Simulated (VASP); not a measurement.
Here is a VASP 6.6.1 calculation.

INCAR

```
PREC     = Accurate       # precision mode
ENCUT    = 520            # plane-wave cutoff, eV
EDIFF    = 1E-6           # SCF threshold, eV
ISMEAR   = -1             # smearing method
SIGMA    = 0.05           # smearing width, eV
LREAL    = Auto         
LASPH    = T              # aspherical terms in the spheres
NELM     = 100            # most SCF steps
ALGO     = Fast           # electronic algorithm
ISIF     = 2              # what is computed and relaxed
LWAVE    = F              # write WAVECAR
LCHARG   = T              # write CHGCAR
LELF     = T              # ELF
LVHAR    = T            
NBANDS   = 121            # bands
```

File KPOINTS:

```
regular mesh
0
Gamma
  3 2 3
```

The input POSCAR:

```
ZrRh4
1.0
   -3.9233079100      0.0000000000     -3.9233079100
    0.0000000000     -7.8466158200      0.0000000000
   -3.9233079100      0.0000000000      3.9233079100
Zr Rh
3 12
Direct
    0.0006105588      0.0000463894      0.0008906795
    0.0005231555      0.5000031746      0.0008647040
    0.5005807485      0.5000811700      0.5009192383
    0.7419088628      0.7567333429      0.2594988549
    0.2591310530      0.7567177948      0.7422674888
    0.0005713291      0.0000736623      0.5008460858
    0.5005955319      0.0000310962      0.0008644491
    0.7419653203      0.7567102756      0.7422737335
    0.2591176714      0.7567036486      0.2594666117
    0.7418624734      0.2433284442      0.2595386172
    0.2591708154      0.2433461589      0.7422290008
    0.0005616434      0.5000148994      0.5008552617
    0.5005393293      0.5000324866      0.0008844577
    0.7418786587      0.2433190134      0.7422291283
    0.2591894221      0.2433422081      0.2595039526
```

Potentials or basis: VASP PAW LDA potentials, release 64 (Zr_sv, Rh_pv).

Command:

```sh
$ cat potpaw_LDA.64/Zr_sv/POTCAR potpaw_LDA.64/Rh_pv/POTCAR > POTCAR
$ mpirun -np 1 vasp_std > vasp.out
```

Task: Estimate the largest force.

Result: 0.011 eV/Å.

Task: What does it give for the band gap on the k mesh?

Result: None (metal or under the smearing width).

Forces on the atoms (eV/Å):
```
Zr   0.002  0.000  0.000
Zr   0.001  0.000  0.000
Zr   0.002  0.001  0.000
Rh   0.000 -0.006 -0.009
Rh   0.000 -0.006  0.008
Rh  -0.001  0.001  0.001
Rh   0.000  0.000  0.001
Rh  -0.007 -0.008  0.000
Rh   0.006 -0.006  0.000
Rh   0.000  0.006 -0.010
Rh   0.000  0.006  0.008
Rh  -0.001 -0.001  0.001
Rh   0.000  0.000  0.001
Rh  -0.009  0.007  0.000
Rh   0.007  0.006  0.000
```

Caveat: the k mesh is coarse (spacing up to 0.40 Å⁻¹), so the values aren't converged.

Cost: the LDA single point behind this (15 atoms in its input) needed 8.8 min on one MPI rank of AMD EPYC 7R13 (Zen 3). The host was shared with other jobs, which can slow a run.
